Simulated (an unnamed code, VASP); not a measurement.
## In9Ga7As16 (In0.535Ga0.465As, zincblende random alloy): VASP beside the unnamed code

Aim: how closely do two programs agree when they are given the same cell, functional and k mesh? The cell is invented: As first built, before any earlier steps moved the atoms or strained the cell (in the runner's words): 1x2x2 conventional cells of the InAs type (32 atoms: 7 Ga, 16 As, 9 In); In/Ga share their sites, the best of 600 random draws by like-pair counts in two shells; start lattice by linear mixing of the end members' cells; atoms moved at random by 0.02 A. It may not be a known or stable phase. Of the first pair: The structure shown is the start of the unnamed-code relaxation below; VASP solves that cell, so the two are compared at the walk's first step.

Method: plane waves, with VASP 6.6.1 beside it; PBEsol, in the unnamed code.

## 1. The structure

The cell holds 32 atoms: 7 Ga, 16 As and 9 In. Its edges and angles: a = 5.858 Å, b = 11.716 Å, c = 11.716 Å, α = 90.0°, β = 90.0°, γ = 90.0°. It derives from InAs (InAs type, space group 216), repeated 1×2×2. As first built, before any earlier steps moved the atoms or strained the cell (in the runner's words): 1x2x2 conventional cells of the InAs type (32 atoms: 7 Ga, 16 As, 9 In); In/Ga share their sites, the best of 600 random draws by like-pair counts in two shells; start lattice by linear mixing of the end members' cells; atoms moved at random by 0.02 A.

## 2. The unnamed code: relaxation, PBEsol

The unnamed code runs on its default PAW (the set named soft_2) files.

The two programs are compared at the cell with which this relaxation starts, whose forces are those of its first step.

input.yaml reads:

```yaml
crystal:
  lattice:
    - [5.85823, 0.0, 0.0]
    - [0.0, 11.71646, 0.0]
    - [0.0, 0.0, 11.71646]
  atoms:
    - { symbol: Ga, position: [0.4909, 0.00103, 0.24957] }
    - { symbol: Ga, position: [0.49487, 0.25119, 0.99992] }
    - { symbol: Ga, position: [0.01007, 0.74621, 0.24863] }
    - { symbol: Ga, position: [0.00017, 0.49935, 0.50111] }
    - { symbol: Ga, position: [0.00304, 0.75082, 0.75011] }
    - { symbol: Ga, position: [0.49763, 0.50031, 0.75153] }
    - { symbol: Ga, position: [0.50042, 0.74642, 0.50288] }
    - { symbol: As, position: [0.24831, 0.12651, 0.37415] }
    - { symbol: As, position: [0.2537, 0.37445, 0.12755] }
    - { symbol: As, position: [0.75448, 0.12391, 0.12003] }
    - { symbol: As, position: [0.7512, 0.37332, 0.37668] }
    - { symbol: As, position: [0.25131, 0.12437, 0.87339] }
    - { symbol: As, position: [0.24711, 0.37751, 0.62665] }
    - { symbol: As, position: [0.74928, 0.12556, 0.62658] }
    - { symbol: As, position: [0.74939, 0.37192, 0.87785] }
    - { symbol: As, position: [0.24892, 0.62396, 0.37506] }
    - { symbol: As, position: [0.24676, 0.87316, 0.12539] }
    - { symbol: As, position: [0.7476, 0.62574, 0.12571] }
    - { symbol: As, position: [0.75679, 0.87456, 0.37518] }
    - { symbol: As, position: [0.24819, 0.62706, 0.87586] }
    - { symbol: As, position: [0.25136, 0.87826, 0.62552] }
    - { symbol: As, position: [0.75099, 0.62279, 0.62205] }
    - { symbol: As, position: [0.74831, 0.8752, 0.87316] }
    - { symbol: In, position: [0.9968, 0.00133, 0.99906] }
    - { symbol: In, position: [0.99807, 0.24945, 0.24817] }
    - { symbol: In, position: [0.00302, 0.00248, 0.50181] }
    - { symbol: In, position: [0.00533, 0.24667, 0.75159] }
    - { symbol: In, position: [0.49963, 0.0024, 0.74894] }
    - { symbol: In, position: [0.50288, 0.2531, 0.50111] }
    - { symbol: In, position: [0.00059, 0.4998, 0.00098] }
    - { symbol: In, position: [0.49953, 0.4981, 0.25116] }
    - { symbol: In, position: [0.50589, 0.75078, 0.00195] }
kpoints:
  mp_grid: { grid: [3, 2, 2], shift: [0.0, 0.5, 0.5] }
hamiltonian:
  xc: pbesol
scf:
  occupations: { method: fermi_dirac, width: 0.01 }
output:
  forces: true
  stress: true
relax:
  f_tol: 0.02
  max_steps: 45
  cell: { stress_tol: 0.1 }
```

Launch:

```sh
$ dft run input.yaml --threads 4 --pin off --max-ram 15360MiB --backend cpu --events-out ev --progress --plain --runs-dir out
```

Numbers of over 12 decimals in the logs are rounded to 6 here.

Output:

```text
The last accepted step is kept in <dir> (removed where the run ends without a failure and the disk answers)
Engine: dft, aarch64-unknown-linux-gnu
Pseudopotentials: kind: paw
Pseudopotential: Ga, paw, valence charge 13, recommended cutoff 420 eV (normal), Ga.paw
Pseudopotential: As, paw, valence charge 15, recommended cutoff 420 eV (normal), As.paw
Pseudopotential: In, paw, valence charge 13, recommended cutoff 420 eV (normal), In.paw
Functional definition: PBEsol
  exchange = pbesol_x
  correlation = pbesol_c
Crystal: 32 atoms, lattice volume = 804.191 Å³
Basis set: ecut = 420 eV, 15715 PW (Γ), exchange–correlation on 80×160×160 points (8 copies of the dense FFT grid, shifted against one another)
Bands: 269, of which v1, the nominal top of the filled ones, is band 224 counted from 1 (223 counted from 0)
Symmetry: 1 space group operations
Space group: P1 (ITA 1), of the structure as read, at distance tolerance 9.3e-5 Å
k-points: 6 of 12 (time reversal used)
Non-local potential: Ga, projectors of the file, l = 0: 2, l = 1: 2, l = 2: 3, l = 3: 1
Non-local potential: As, projectors of the file, l = 0: 2, l = 1: 2, l = 2: 3, l = 3: 1
Non-local potential: In, projectors of the file, l = 0: 2, l = 1: 2, l = 2: 2, l = 3: 2
PAW form: soft (Blöchl's): semilocal exchange-correlation on the pseudo side does not see the compensation charge
PAW frozen core: Ga, regenerated for the run's functional, and the local potential with it (the file was generated under x = pbe(κ = 0.804, μ = 0.219515), c = pbe(β = 0.066725))
PAW frozen core: As, regenerated for the run's functional, and the local potential with it (the file was generated under x = pbe(κ = 0.804, μ = 0.219515), c = pbe(β = 0.066725))
PAW frozen core: In, regenerated for the run's functional, and the local potential with it (the file was generated under x = pbe(κ = 0.804, μ = 0.219515), c = pbe(β = 0.066725))
PAW one-centre angular grid: Ga, 590 points (default); XC on 64 Gauss nodes
PAW one-centre angular grid: As, 590 points (default); XC on 64 Gauss nodes
PAW one-centre angular grid: In, 590 points (default); XC on 64 Gauss nodes
Initial density: superposition of atomic densities (neutral atoms: chi_scale 0, normalization atom), corrected by the library's trained network
Initial wavefunctions: pseudopotential atomic-orbital guess
Functional: x = pbesol(κ = 0.804, μ = 0.123457), c = pbesol(β = 0.046)
SCF iter   1: F=—  HF=-152945.276991 eV  |F-HF|=—  |Δ(HF+E_count)|=         —  Δρ=3.96e-3  dr2=1.89e-1  ethr=1.77e-3  ⟨swp⟩=6.0  Hψ=6110  notcnv=0  defer=2
preconditioner: auto → Resta (q_TF=auto, 2.475 Å⁻¹)  ε∞=3.5  [insulator: Δε(μ)=1.004 eV  Ē_g=14.036 eV  σ=0.010 eV  W_gap=1.00  n_scr=224 (ndim 8)  ℏωp=22.2 eV  f_vac=0.094  D(μ)=0.00/eV (n_scr^D=0)  ε∞_Penn≈3.5]
SCF iter   2: F=—  HF=-152945.208696 eV  |F-HF|=—  |Δ(HF+E_count)|=   6.83e-2  Δρ=1.77e-3  dr2=4.02e-2  ethr=4.22e-5  ⟨swp⟩=3.0  Hψ=3246  notcnv=0  defer=228
SCF iter   3: F=—  HF=-152945.200760 eV  |F-HF|=—  |Δ(HF+E_count)|=   7.94e-3  Δρ=5.14e-4  dr2=4.02e-3  ethr=8.97e-6  ⟨swp⟩=2.0  Hψ=1801  notcnv=0  defer=228
SCF iter   4: F=—  HF=-152945.201169 eV  |F-HF|=—  |Δ(HF+E_count)|=   4.09e-4  Δρ=2.05e-4  dr2=5.31e-4  ethr=8.97e-7  ⟨swp⟩=2.0  Hψ=2730  notcnv=0  defer=228
SCF iter   5: F=—  HF=-152945.201538 eV  |F-HF|=—  |Δ(HF+E_count)|=   3.69e-4  Δρ=7.20e-5  dr2=5.10e-5  ethr=1.19e-7  ⟨swp⟩=2.0  Hψ=2670  notcnv=0  defer=228
SCF iter   6: F=—  HF=-152945.201356 eV  |F-HF|=—  |Δ(HF+E_count)|=   1.82e-4  Δρ=2.93e-5  dr2=6.63e-6  ethr=1.14e-8  ⟨swp⟩=2.0  Hψ=2687  notcnv=0  defer=228
SCF iter   7: F=—  HF=-152945.201359 eV  |F-HF|=—  |Δ(HF+E_count)|=   3.50e-6  Δρ=9.29e-6  dr2=6.30e-7  ethr=1.48e-9  ⟨swp⟩=2.0  Hψ=2706  notcnv=0  defer=228
SCF iter   8: F=-152945.201361 eV  HF=-152945.201361 eV  |F-HF|=1.20e-8  |Δ(HF+E_count)|=   1.13e-6  Δρ=2.80e-6  dr2=8.75e-8  ethr=2.23e-11  ⟨swp⟩=4.0  Hψ=5649  notcnv=0
SCF 1 converged in 8 iterations: F = -152945.201361 eV  dr2 = 8.75e-8
  greatest PAW one-centre occupation: 0.999 electrons in one spin orbital (limit 2), on the As atom at site 9 (counted from 0), in its partial waves of l = 2
relax step   1: F+E_penalty+E_count = -152945.20136061 eV  Δ(F+E_penalty+E_count) = +0.000e0 eV  max|allowed force component| = 2.022e0 eV/Å  Δτ_max = 0.0000 Å  P = +2.335 GPa  Ω = 804.191 Å³  (8 SCF iters, dr2 threshold 1.00e-7 eV, accepted)
[...]
relax step   3: F+E_penalty+E_count = -152947.01463023 eV  Δ(F+E_penalty+E_count) = -6.944e-2 eV  max|allowed force component| = 6.108e-2 eV/Å  Δτ_max = 0.0599 Å  P = -0.004 GPa  Ω = 820.688 Å³  energy of the carried Pulay correction = -3.227e-3 eV  (6 SCF iters, dr2 threshold 2.99e-6 eV, accepted)
[...]
relax step   4: F+E_penalty+E_count = -152947.01702001 eV  Δ(F+E_penalty+E_count) = -2.390e-3 eV  max|allowed force component| = 9.002e-3 eV/Å  Δτ_max = 0.0093 Å  P = +0.005 GPa  Ω = 820.597 Å³  energy of the carried Pulay correction = -3.209e-3 eV  (5 SCF iters, dr2 threshold 2.33e-7 eV, accepted)
[...]
relax step   5: F+E_penalty+E_count = -152947.02026850 eV  Δ(F+E_penalty+E_count) = -3.248e-3 eV  max|allowed force component| = 8.996e-3 eV/Å  Δτ_max = 0.0000 Å  P = +0.005 GPa  Ω = 820.597 Å³  stress off target by 2.56e-2 GPa  SCF on the basis re-selected at this cell (its energy is not comparable with the rows above)  (6 SCF iters)
basis re-selected at this cell: Δ(F+E_penalty+E_count) = -3.248e-3 eV, ΔP = -0.000 GPa vs the last step (what re-selecting the basis moved, of the pressure what is left beyond the Pulay correction that the steps carried, after the strain that the cell walked since its last selection, with what the two solves' SCF thresholds leave and, on support functions, any second-order correction that the steps lacked; it is no m [...]
SCF converged after 6 iterations
Free energy (F): -152947.020268 eV
Harris-Foulkes:  -152947.020268 eV  (|F-HF|=5.82e-11)
Internal energy: -152947.020268 eV  (E = F + TS)
E sigma→0 (E₀):  -152947.020268 eV
Fermi energy:    8.214536 eV
--- Per-component energies (eV) ---
  E_band       = -5102.833523
  E_kinetic    = 4655.620714
  E_local      = -57632.351642  (includes V_loc(G=0)·N_el)
  E_nonlocal   = -4393.650247
  E_hartree    = 28379.143843
  E_xc         = -3656.563521
  E_vxc        = -2569.948878  (∫ρ·V_xc dr)
  E_paw        = -79099.269273  (= ΣΔE_a)
  E_vpaw       = -1920.792231  (= ΣTr[D̂ρ^β])
  E_aug_tail   = -0.000486  (compensation charges beyond the density's cutoff)
  E_ewald      = -41223.576482
  E_core_change = 23.626826  (= ΣΔE_core)
  E_smearing   = -0.000000  (= −TS)
  E_closure    = -0.000000  (closes the sum)
  Σ components = -152947.020268   (vs F -152947.020268, Δ=0.00e0)
--- Forces (eV/Å), atoms counted from 1 ---
  atom   1  Ga     0.00284108    -0.00073772    -0.00514130
  atom   2  Ga     0.00178397    -0.00368533    -0.00011323
  atom   3  Ga    -0.00441819     0.00102872     0.00235797
  atom   4  Ga    -0.00272994     0.00169487     0.00137168
  atom   5  Ga    -0.00899599    -0.00215302    -0.00141034
  atom   6  Ga     0.00053247    -0.00048347    -0.00007009
  atom   7  Ga    -0.00270558    -0.00015356    -0.00275575
  atom   8  As    -0.00023172     0.00306214     0.00013933
  atom   9  As     0.00196185     0.00009069     0.00154337
  atom  10  As    -0.00147140    -0.00059204    -0.00008311
  atom  11  As     0.00372815    -0.00056210     0.00165274
  atom  12  As    -0.00124882    -0.00102773    -0.00336260
  atom  13  As     0.00048178    -0.00289445     0.00110090
  atom  14  As     0.00268047    -0.00100420     0.00030939
  atom  15  As    -0.00301680     0.00122037     0.00183340
  atom  16  As     0.00069731     0.00052742    -0.00097925
  atom  17  As     0.00160147    -0.00081642     0.00107233
  atom  18  As     0.00303420     0.00107258    -0.00052918
  atom  19  As    -0.00148301     0.00144878     0.00029927
  atom  20  As     0.00284767    -0.00073074    -0.00064286
  atom  21  As     0.00372755     0.00033540     0.00133432
  atom  22  As     0.00314726    -0.00010067     0.00061960
  atom  23  As     0.00383429     0.00004649    -0.00077033
  atom  24  In     0.00095149     0.00043314     0.00345784
  atom  25  In    -0.00189531     0.00214382     0.00247858
  atom  26  In    -0.00143962    -0.00091684     0.00160952
  atom  27  In    -0.00209033     0.00464182    -0.00060338
  atom  28  In     0.00093515    -0.00133102     0.00011178
  atom  29  In    -0.00024844    -0.00117579    -0.00261848
  atom  30  In     0.00095511     0.00216153    -0.00070200
  atom  31  In    -0.00063255     0.00174315    -0.00089437
  atom  32  In    -0.00313600    -0.00328574    -0.00061576
  max |Σ_I F_I| component: 2.45e-6 eV/Å
--- Stress (GPa, compression-positive) ---
        0.006301      -0.001107       0.000490
       -0.001107       0.004551       0.020914
        0.000490       0.020914       0.004768
  P = ⅓ Tr σ = 0.0052 GPa (0.052 kbar)
--- Relaxed structure (4 steps of the walk, 4 accepted, 1 SCFs on fresh bases) ---
  F+E_penalty+E_count = -152947.02026850 eV   max|allowed force component| = 8.996e-3 eV/Å   (the final SCF, on the basis selected at the relaxed cell)
  cell:  # Å, volume = 820.5965 Å³
    - [5.896702, 2.687372632431299e-5, -7.845976432147779e-5]
    - [5.374745264862598e-5, 11.796904, 0.00738987]
    - [-0.00015692, 0.00738987, 11.796484]
  atoms:
    - { symbol: Ga, position: [0.497798, -0.00486543, 0.250507] }
    - { symbol: Ga, position: [0.498184, 0.250213, 1.000410] }
    - { symbol: Ga, position: [-0.00074002, 0.751761, 0.257250] }
    - { symbol: Ga, position: [0.000206293, 0.508640, 0.504175] }
    - { symbol: Ga, position: [0.00225673, 0.743262, 0.743233] }
    - { symbol: Ga, position: [0.498389, 0.504557, 0.746111] }
    - { symbol: Ga, position: [0.498444, 0.745907, 0.500304] }
    - { symbol: As, position: [0.264708, 0.117599, 0.370654] }
    - { symbol: As, position: [0.263269, 0.371420, 0.119854] }
    - { symbol: As, position: [0.721235, 0.123172, 0.125444] }
    - { symbol: As, position: [0.772754, 0.383585, 0.382245] }
    - { symbol: As, position: [0.260637, 0.130088, 0.881085] }
    - { symbol: As, position: [0.248362, 0.390633, 0.624055] }
    - { symbol: As, position: [0.756023, 0.124304, 0.624467] }
    - { symbol: As, position: [0.718391, 0.377706, 0.874658] }
    - { symbol: As, position: [0.236608, 0.631541, 0.382723] }
    - { symbol: As, position: [0.247207, 0.872699, 0.138379] }
    - { symbol: As, position: [0.769212, 0.631463, 0.132130] }
    - { symbol: As, position: [0.731937, 0.866885, 0.370449] }
    - { symbol: As, position: [0.251366, 0.625524, 0.862526] }
    - { symbol: As, position: [0.251659, 0.860937, 0.624039] }
    - { symbol: As, position: [0.746995, 0.625240, 0.623954] }
    - { symbol: As, position: [0.772802, 0.866032, 0.867987] }
    - { symbol: In, position: [0.999592, -0.000543847, 1.004197] }
    - { symbol: In, position: [1.000205, 0.246891, 0.248049] }
    - { symbol: In, position: [-6.438819363693912e-5, -0.00830777, 0.496229] }
    - { symbol: In, position: [0.000325597, 0.256965, 0.752472] }
    - { symbol: In, position: [0.501303, -0.00457588, 0.750527] }
    - { symbol: In, position: [0.501104, 0.254904, 0.500297] }
    - { symbol: In, position: [-0.00026951, 0.499934, -0.00417868] }
    - { symbol: In, position: [0.501146, 0.504138, 0.254653] }
    - { symbol: In, position: [0.501495, 0.750014, 0.000448459] }
```

Wall time 4.6 min (4 threads of Arm Neoverse V1, shared host); peak memory 4.2 GiB.

(Continued in part 2 of 2.)

[Lines on the potential files, build, host, timing and source positions are cut from VASP's logs without a mark.]

[Logs are printed without paths, hosts, clocks, repeated set-up lines and the standing remarks that a program may print on its own settings, such as how far it seeks lower states.]

[Hosts, paths, dates, database ids (printed as entryN), source tags and the programs' standing remarks are cut or masked in the printed files.]

[VASP runs that did not converge can be left out without a line of their own.]
